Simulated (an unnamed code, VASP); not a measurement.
# TaS2: VASP beside the unnamed code

Wanted: the spread between two codes on one cell, functional and k mesh. The cell is taken from a series of runs on this material, whose earlier steps may have relaxed, scaled, displaced or heated it; both programs get it as it stands.

Program: the unnamed code. Level of theory: plane waves, with VASP 6.6.1 beside it; PBE. Results are calculated unless marked as measured.

## 1. Set-up

The structure is trigonal, space group P-3m1 (No. 164). Conventional cell: a = 3.377 Å, b = 3.377 Å, c = 6.759 Å, α = 90.00°, β = 90.00°, γ = 120.00°. Nearest to Ta lie 6 S at 2.48 Å. Nearest to S lie 3 Ta at 2.48 Å. Farther neighbours and most contacts between anions are not listed.

## 2. VASP: zone-centre phonons, PBE

Second derivatives magnify differences that forces hide, and they need a tight electronic threshold.

Lines of VASP's logs that name or quote its potential files are left out.

Contents of INCAR:

```
SYSTEM = TaS2
PREC = Accurate
ENCUT = 500
EDIFF = 1E-08
NELM = 120
ISMEAR = 1
SIGMA = 0.2
LREAL = .FALSE.
ALGO = Normal
GGA = PE
NBANDS = 17
LASPH = .TRUE.
LORBIT = 11
LWAVE = .FALSE.
LCHARG = .FALSE.
ISIF = 2
IBRION = 8
GGA_COMPAT = .FALSE.
KPAR = 2
```

Contents of POSCAR:

```
TaS2
1.0
    3.3774634157      0.0000000000      0.0000000000
   -1.6887317079      2.9249691184      0.0000000000
    0.0000000000      0.0000000000      6.7588917057
Ta S
1 2
Direct
    0.0000000000      0.0000000000      0.0000000000
    0.3333333333      0.6666666667      0.2269502764
    0.6666666667      0.3333333333      0.7730497236
```

Contents of KPOINTS:

```
Automatic mesh
0
Gamma
15 15 8
0 0 0
```

The projector-augmented-wave data sets are Ta_pv and S (PBE family, release 64).

Launch:

```
$ mpirun -np 2 vasp_std
```

Numbers of over 12 decimals in the logs are rounded to 6 here.

Log:

```text
[banner, memory and clock lines left out]
running    2 mpi-ranks, on    1 nodes
 distrk:  each k-point on    1 cores,    2 groups
 distr:  one band on    1 cores,    1 groups

 POSCAR found type information on POSCAR TaS
 POSCAR found :  2 types and       3 ions
 LDA part: xc-table for (Slater+PW92), standard interpolation
 POSCAR, INCAR and KPOINTS ok, starting setup
 FFT: planning ... GRIDC
 FFT: planning ... GRID_SOFT
 FFT: planning ... GRID
 WAVECAR not read
 entering main loop
       N       E                     dE             d eps       ncg     rms          rms(c)
DAV:   1     0.148398018950E+03    0.14840E+03   -0.11246E+04  6560   0.116E+03
DAV:   2    -0.180145270282E+02   -0.16641E+03   -0.16375E+03  8473   0.286E+02
DAV:   3    -0.247627316461E+02   -0.67482E+01   -0.67024E+01  8804   0.562E+01
DAV:   4    -0.248494641555E+02   -0.86733E-01   -0.86671E-01  8959   0.689E+00
DAV:   5    -0.248513824626E+02   -0.19183E-02   -0.19179E-02  9131   0.967E-01    0.185E+01
DAV:   6    -0.232894284851E+02    0.15620E+01   -0.69994E+00  7795   0.162E+01    0.992E+00
DAV:   7    -0.231787386417E+02    0.11069E+00   -0.73626E-01  7955   0.504E+00    0.442E+00
DAV:   8    -0.231655014229E+02    0.13237E-01   -0.14813E-01  8822   0.247E+00    0.791E-01
DAV:   9    -0.231636527996E+02    0.18486E-02   -0.90289E-03  8298   0.691E-01    0.443E-01
DAV:  10    -0.231636707544E+02   -0.17955E-04   -0.23859E-03  8395   0.303E-01    0.145E-01
DAV:  11    -0.231636859230E+02   -0.15169E-04   -0.15899E-04  7967   0.807E-02    0.399E-02
DAV:  12    -0.231637387639E+02   -0.52841E-04   -0.56371E-05  7057   0.548E-02    0.191E-02
DAV:  13    -0.231637402981E+02   -0.15342E-05   -0.73013E-06  8987   0.182E-02    0.951E-03
DAV:  14    -0.231637413236E+02   -0.10255E-05   -0.23942E-06  7042   0.102E-02    0.383E-03
DAV:  15    -0.231637413444E+02   -0.20807E-07   -0.10072E-07  9217   0.228E-03    0.257E-03
DAV:  16    -0.231637413963E+02   -0.51897E-07   -0.86696E-09  6020   0.658E-04    0.325E-04
DAV:  17    -0.231637413976E+02   -0.12722E-08   -0.17114E-09  4281   0.297E-04
   1 F= -.23163741E+02 E0= -.23163064E+02  d E =-.203136E-02
 Linear response reoptimize wavefunctions to high precision
DAV:   1    -0.231637413999E+02   -0.23572E-08   -0.41341E-10  5724   0.128E-04
DAV:   2    -0.231637413999E+02   -0.16598E-10   -0.72218E-11  3858   0.548E-05
 Linear response DOF=           4
 Linear response progress:
  Degree of freedom:   1/  4
       N       E                     dE             d eps       ncg     rms          rms(c)
RMM:   1    -0.152070797462E+00   -0.15207E+00    0.11287E+01 17020   0.268E+01
RMM:   2    -0.181723849463E+00   -0.29653E-01   -0.36094E-02 25270   0.158E+00    0.125E-01
RMM:   3    -0.180969693123E+00    0.75416E-03   -0.28858E-03 30917   0.292E-01    0.677E-02
RMM:   4    -0.180238089477E+00    0.73160E-03   -0.32314E-04 33486   0.117E-01    0.243E-02
RMM:   5    -0.180026933067E+00    0.21116E-03   -0.30201E-05 34158   0.321E-02    0.672E-03
RMM:   6    -0.179980093551E+00    0.46840E-04   -0.16605E-06 34939   0.103E-02    0.161E-03
RMM:   7    -0.179976530629E+00    0.35629E-05   -0.26258E-06 34638   0.412E-03    0.468E-04
RMM:   8    -0.179976455220E+00    0.75409E-07   -0.12920E-06 34696   0.203E-03    0.104E-04
RMM:   9    -0.179977752623E+00   -0.12974E-05   -0.51596E-07 35588   0.106E-03    0.604E-05
RMM:  10    -0.179978335482E+00   -0.58286E-06   -0.42884E-07 34175   0.654E-04    0.372E-05
RMM:  11    -0.179978978693E+00   -0.64321E-06   -0.32061E-07 33227   0.466E-04    0.166E-05
RMM:  12    -0.179978895879E+00    0.82814E-07   -0.28072E-07 34208   0.327E-04    0.777E-06
RMM:  13    -0.179978941013E+00   -0.45134E-07   -0.11500E-07 36984   0.242E-04    0.789E-06
RMM:  14    -0.179978987147E+00   -0.46134E-07   -0.60775E-08 35215   0.195E-04    0.520E-06
RMM:  15    -0.179979045414E+00   -0.58268E-07   -0.68969E-08 35290   0.166E-04    0.108E-06
RMM:  16    -0.179979052324E+00   -0.69098E-08   -0.26343E-08 37590   0.142E-04    0.155E-06
 first order change of Fermi-energy   0.19325E-04
 force on displaced ion       1 direction 1 :  -8.016   0.000   0.000
 Linear response progress:
  Degree of freedom:   2/  4
       N       E                     dE             d eps       ncg     rms          rms(c)
RMM:   1    -0.186770177904E+00   -0.18677E+00    0.12714E+01  6691   0.275E+01
RMM:   2    -0.218161096109E+00   -0.31391E-01   -0.44621E-02 10101   0.165E+00    0.174E-01
RMM:   3    -0.216903516785E+00    0.12576E-02   -0.59264E-03 11897   0.363E-01    0.108E-01
RMM:   4    -0.216168600976E+00    0.73492E-03   -0.52283E-04 13281   0.131E-01    0.673E-02
RMM:   5    -0.215785169353E+00    0.38343E-03   -0.78642E-05 13889   0.395E-02    0.309E-02
RMM:   6    -0.215631679575E+00    0.15349E-03   -0.13537E-05 12852   0.159E-02    0.307E-03
RMM:   7    -0.215671120901E+00   -0.39441E-04   -0.19646E-06 13116   0.581E-03    0.141E-03
RMM:   8    -0.215674887744E+00   -0.37668E-05   -0.73472E-07 12987   0.272E-03    0.431E-04
RMM:   9    -0.215674777708E+00    0.11004E-06   -0.13704E-06 13472   0.154E-03    0.265E-04
RMM:  10    -0.215674972783E+00   -0.19508E-06   -0.93676E-07 13027   0.785E-04    0.764E-05
RMM:  11    -0.215675242554E+00   -0.26977E-06   -0.18075E-06 13412   0.486E-04    0.219E-05
RMM:  12    -0.215675303039E+00   -0.60485E-07   -0.34114E-07 14609   0.303E-04    0.213E-05
RMM:  13    -0.215675263673E+00    0.39367E-07   -0.20140E-07 14151   0.225E-04    0.117E-05
RMM:  14    -0.215675282391E+00   -0.18719E-07   -0.83355E-08 15189   0.183E-04    0.756E-06
RMM:  15    -0.215675329928E+00   -0.47537E-07   -0.39855E-08 14400   0.160E-04    0.294E-06
RMM:  16    -0.215675340084E+00   -0.10156E-07    0.79002E-09 15202   0.145E-04    0.115E-06
RMM:  17    -0.215675350093E+00   -0.10009E-07    0.28410E-08 15255   0.134E-04    0.101E-06
RMM:  18    -0.215675346127E+00    0.39665E-08    0.32505E-08 12972   0.128E-04    0.515E-07
 first order change of Fermi-energy  -0.19644E-03
 force on displaced ion       1 direction 3 :   0.000   0.000 -22.887
 Linear response progress:
  Degree of freedom:   3/  4
       N       E                     dE             d eps       ncg     rms          rms(c)
RMM:   1    -0.990068936769E-01   -0.99007E-01    0.20173E-02 75396   0.198E+00
RMM:   2    -0.990234649833E-01   -0.16571E-04   -0.29236E-03 51519   0.368E-01    0.121E-01
RMM:   3    -0.994038125327E-01   -0.38035E-03   -0.30589E-04 56348   0.990E-02    0.633E-02
RMM:   4    -0.998560008229E-01   -0.45219E-03   -0.13523E-04 52318   0.600E-02    0.181E-02
RMM:   5    -0.998671599895E-01   -0.11159E-04   -0.96517E-06 58476   0.188E-02    0.549E-03
RMM:   6    -0.998551090557E-01    0.12051E-04   -0.83946E-07 58395   0.431E-03    0.224E-03
RMM:   7    -0.998624681921E-01   -0.73591E-05   -0.20646E-07 57824   0.162E-03    0.306E-04
RMM:   8    -0.998616556989E-01    0.81249E-06    0.75013E-08 60989   0.507E-04    0.139E-04
RMM:   9    -0.998610937974E-01    0.56190E-06   -0.76975E-08 59819   0.213E-04    0.304E-05
RMM:  10    -0.998611559753E-01   -0.62178E-07   -0.72649E-08 61250   0.126E-04    0.204E-05
RMM:  11    -0.998611496521E-01    0.63232E-08   -0.54411E-08 65306   0.105E-04    0.119E-05
 first order change of Fermi-energy   0.34948E-04
 force on displaced ion       2 direction 1 :  -5.855   0.000   0.000
 Linear response progress:
  Degree of freedom:   4/  4
       N       E                     dE             d eps       ncg     rms          rms(c)
RMM:   1    -0.133545957382E+00   -0.13355E+00    0.27507E-02 15847   0.204E+00
RMM:   2    -0.131548552928E+00    0.19974E-02   -0.32732E-03 11568   0.374E-01    0.265E-01
RMM:   3    -0.131693399275E+00   -0.14485E-03   -0.43862E-04 11535   0.117E-01    0.155E-01
RMM:   4    -0.131859795925E+00   -0.16640E-03   -0.96580E-05 11613   0.519E-02    0.688E-02
RMM:   5    -0.131990926264E+00   -0.13113E-03   -0.25519E-05 11364   0.288E-02    0.137E-02
RMM:   6    -0.131976381466E+00    0.14545E-04   -0.24960E-06 11901   0.105E-02    0.457E-03
RMM:   7    -0.131961961959E+00    0.14420E-04   -0.27597E-07 12173   0.425E-03    0.173E-03
RMM:   8    -0.131969346999E+00   -0.73850E-05   -0.16575E-07 11667   0.149E-03    0.506E-04
RMM:   9    -0.131969430989E+00   -0.83991E-07    0.10379E-07 12798   0.538E-04    0.175E-04
RMM:  10    -0.131968820939E+00    0.61005E-06   -0.22507E-08 11553   0.334E-04    0.432E-05
RMM:  11    -0.131969172907E+00   -0.35197E-06   -0.18242E-07 12601   0.170E-04    0.259E-05
RMM:  12    -0.131969267140E+00   -0.94233E-07   -0.89278E-08 12451   0.134E-04    0.813E-06
RMM:  13    -0.131969297607E+00   -0.30467E-07   -0.97373E-08 13122   0.119E-04    0.416E-06
RMM:  14    -0.131969291473E+00    0.61341E-08   -0.11112E-07 13588   0.110E-04    0.181E-06
RMM:  15    -0.131969294576E+00   -0.31030E-08   -0.10218E-07 12531   0.108E-04    0.369E-07
RMM:  16    -0.131969294106E+00    0.46923E-09   -0.94443E-08 11204   0.107E-04    0.246E-07
 first order change of Fermi-energy  -0.30730E+00
 force on displaced ion       2 direction 3 :   0.000  -0.000 -13.415
 Linear response finished
```

From OUTCAR (step 2):

```text
ion  position               nearest neighbor table
   1  0.000  0.000  0.000-   2 2.48   3 2.48   3 2.48   2 2.48   3 2.48   2 2.48
   2  0.333  0.667  0.227-   1 2.48   1 2.48   1 2.48
   3  0.667  0.333  0.773-   1 2.48   1 2.48   1 2.48

  LATTYP: Found a hexagonal cell.
 ALAT       =     3.3774634157
 C/A-ratio  =     2.0011739207

 Subroutine GETGRP returns: Found 12 space group operations
 (whereof 12 operations were pure point group operations)

The static configuration has the point symmetry D_3d.

 Found    192 irreducible k-points:

   k-points           NKPTS =    192   k-points in BZ     NKDIM =    192   number of bands    NBANDS=     17

   dimension x,y,z NGX =    28 NGY =   28 NGZ =   50
   dimension x,y,z NGXF=    56 NGYF=   56 NGZF=  100

   ENCUT  =  500.0 eV  36.75 Ry    6.06 a.u.   6.16  6.16 12.32*2*pi/ulx,y,z

   NELECT =      23.0000    total number of electrons

 k-points in reciprocal lattice and weights: Automatic mesh
   0.00000000  0.00000000  0.00000000       0.001
   0.06666667  0.00000000  0.00000000       0.003
   0.13333333  0.00000000  0.00000000       0.003
   0.20000000  0.00000000  0.00000000       0.003
   0.26666667  0.00000000  0.00000000       0.003
   0.33333333  0.00000000  0.00000000       0.003
   0.40000000  0.00000000  0.00000000       0.003
   0.46666667  0.00000000  0.00000000       0.003
   0.06666667  0.06666667  0.00000000       0.003
[...]
0.33333333  0.26666667  0.50000000       0.007
   0.33333333  0.33333333  0.50000000       0.001

 average (electrostatic) potential at core
       1 -39.7598       2 -87.7640       3 -87.7640

  Total       -0.0290590     -0.0290590      0.0015925      0.0000000      0.0000000      0.0000000
  in kB       -0.6972736     -0.6972736      0.0382130      0.0000000      0.0000000      0.0000000
  external PRESSURE =      -0.4521114 kB  Pullay stress =       0.0000000 kB

  energy-cutoff  :      500.00
  volume of cell :       66.77
      direct lattice vectors                 reciprocal lattice vectors
     3.377463416  0.000000000  0.000000000     0.296080187  0.170941976  0.000000000
    -1.688731708  2.924969118  0.000000000     0.000000000  0.341883951  0.000000000
     0.000000000  0.000000000  6.758891706     0.000000000  0.000000000  0.147953251

 POSITION                                       TOTAL-FORCE (eV/Angst)
 -----------------------------------------------------------------------------------
      0.00000      0.00000      0.00000         0.000000     -0.000000      0.000000
     -0.00000      1.94998      1.53393         0.000000     -0.000000      0.007024
      1.68873      0.97499      5.22496        -0.000000      0.000000     -0.007024
 -----------------------------------------------------------------------------------
    total drift:                                0.000000      0.000000     -0.000000

 Eigenvectors and eigenvalues of the dynamical matrix
 ----------------------------------------------------

   1 f  =   10.866854 THz    68.278460 2PiTHz  362.479248 cm-1    44.941679 meV
             X         Y         Z           dx          dy          dz
      0.000000  0.000000  0.000000     0.000000   -0.000000   -0.511642
     -0.000000  1.949979  1.533932     0.000000    0.000000    0.607545
      1.688732  0.974990  5.224959    -0.000000   -0.000000    0.607545

   2 f  =   10.831624 THz    68.057098 2PiTHz  361.304073 cm-1    44.795976 meV
             X         Y         Z           dx          dy          dz
      0.000000  0.000000  0.000000     0.000000   -0.000000    0.000000
     -0.000000  1.949979  1.533932     0.000000    0.000000    0.707107
      1.688732  0.974990  5.224959    -0.000000    0.000000   -0.707107

   3 f  =    7.663213 THz    48.149388 2PiTHz  255.617277 cm-1    31.692489 meV
             X         Y         Z           dx          dy          dz
      0.000000  0.000000  0.000000     0.000000    0.000000    0.000000
     -0.000000  1.949979  1.533932     0.266591   -0.654927    0.000000
      1.688732  0.974990  5.224959    -0.266591    0.654927    0.000000

   4 f  =    7.663213 THz    48.149388 2PiTHz  255.617277 cm-1    31.692489 meV
             X         Y         Z           dx          dy          dz
      0.000000  0.000000  0.000000     0.000000    0.000000   -0.000000
     -0.000000  1.949979  1.533932     0.654927    0.266591   -0.000000
      1.688732  0.974990  5.224959    -0.654927   -0.266591    0.000000

   5 f  =    6.430324 THz    40.402918 2PiTHz  214.492524 cm-1    26.593672 meV
             X         Y         Z           dx          dy          dz
      0.000000  0.000000  0.000000     0.192930   -0.473951    0.000000
     -0.000000  1.949979  1.533932    -0.229049    0.562682    0.000000
      1.688732  0.974990  5.224959    -0.229049    0.562682    0.000000

   6 f  =    6.430324 THz    40.402918 2PiTHz  214.492524 cm-1    26.593672 meV
             X         Y         Z           dx          dy          dz
      0.000000  0.000000  0.000000     0.473951    0.192930   -0.000000
     -0.000000  1.949979  1.533932    -0.562682   -0.229049   -0.000000
      1.688732  0.974990  5.224959    -0.562682   -0.229049   -0.000000

   7 f/i=    0.001238 THz     0.007778 2PiTHz    0.041291 cm-1     0.005119 meV
             X         Y         Z           dx          dy          dz
      0.000000  0.000000  0.000000    -0.000000    0.000000    0.859198
     -0.000000  1.949979  1.533932    -0.000000    0.000000    0.361786
      1.688732  0.974990  5.224959    -0.000000    0.000000    0.361786

   8 f/i=    0.001266 THz     0.007958 2PiTHz    0.042245 cm-1     0.005238 meV
             X         Y         Z           dx          dy          dz
      0.000000  0.000000  0.000000     0.139980   -0.847676    0.000000
     -0.000000  1.949979  1.533932     0.058953   -0.357001    0.000000
      1.688732  0.974990  5.224959     0.058953   -0.357001    0.000000

   9 f/i=    0.001266 THz     0.007958 2PiTHz    0.042245 cm-1     0.005238 meV
             X         Y         Z           dx          dy          dz
      0.000000  0.000000  0.000000    -0.847676   -0.139980    0.000000
     -0.000000  1.949979  1.533932    -0.357001   -0.058953    0.000000
      1.688732  0.974990  5.224959    -0.357001   -0.058953    0.000000

 ELASTIC MODULI CONTR FROM IONIC RELAXATION (kBar)
 Direction    XX          YY          ZZ          XY          YZ          ZX
 --------------------------------------------------------------------------------
 XX        -520.9342   -252.2067   -814.8041      0.0000    348.0629     -0.0000
 YY        -252.2067   -520.9342   -814.8041      0.0000   -348.0629      0.0000
 ZZ        -814.8041   -814.8041  -1717.4249      0.0000     -0.0000      0.0000
 XY           0.0000      0.0000      0.0000   -134.3637      0.0000    320.1995
 YZ         348.0629   -348.0629     -0.0000      0.0000   -901.6406      0.0000
 ZX          -0.0000      0.0000      0.0000    320.1995      0.0000   -763.0609
 --------------------------------------------------------------------------------
```

(Continued in part 2 of 2.)

[Lines on the potential files, build, host, timing and source positions are cut from VASP's logs without a mark.]

[Logs are printed without paths, hosts, clocks, repeated set-up lines and the standing remarks that a program may print on its own settings, such as how far it seeks lower states.]

[Hosts, paths, dates, database ids (printed as entryN), source tags and the programs' standing remarks are cut or masked in the printed files.]

[VASP runs that did not converge can be left out without a line of their own.]
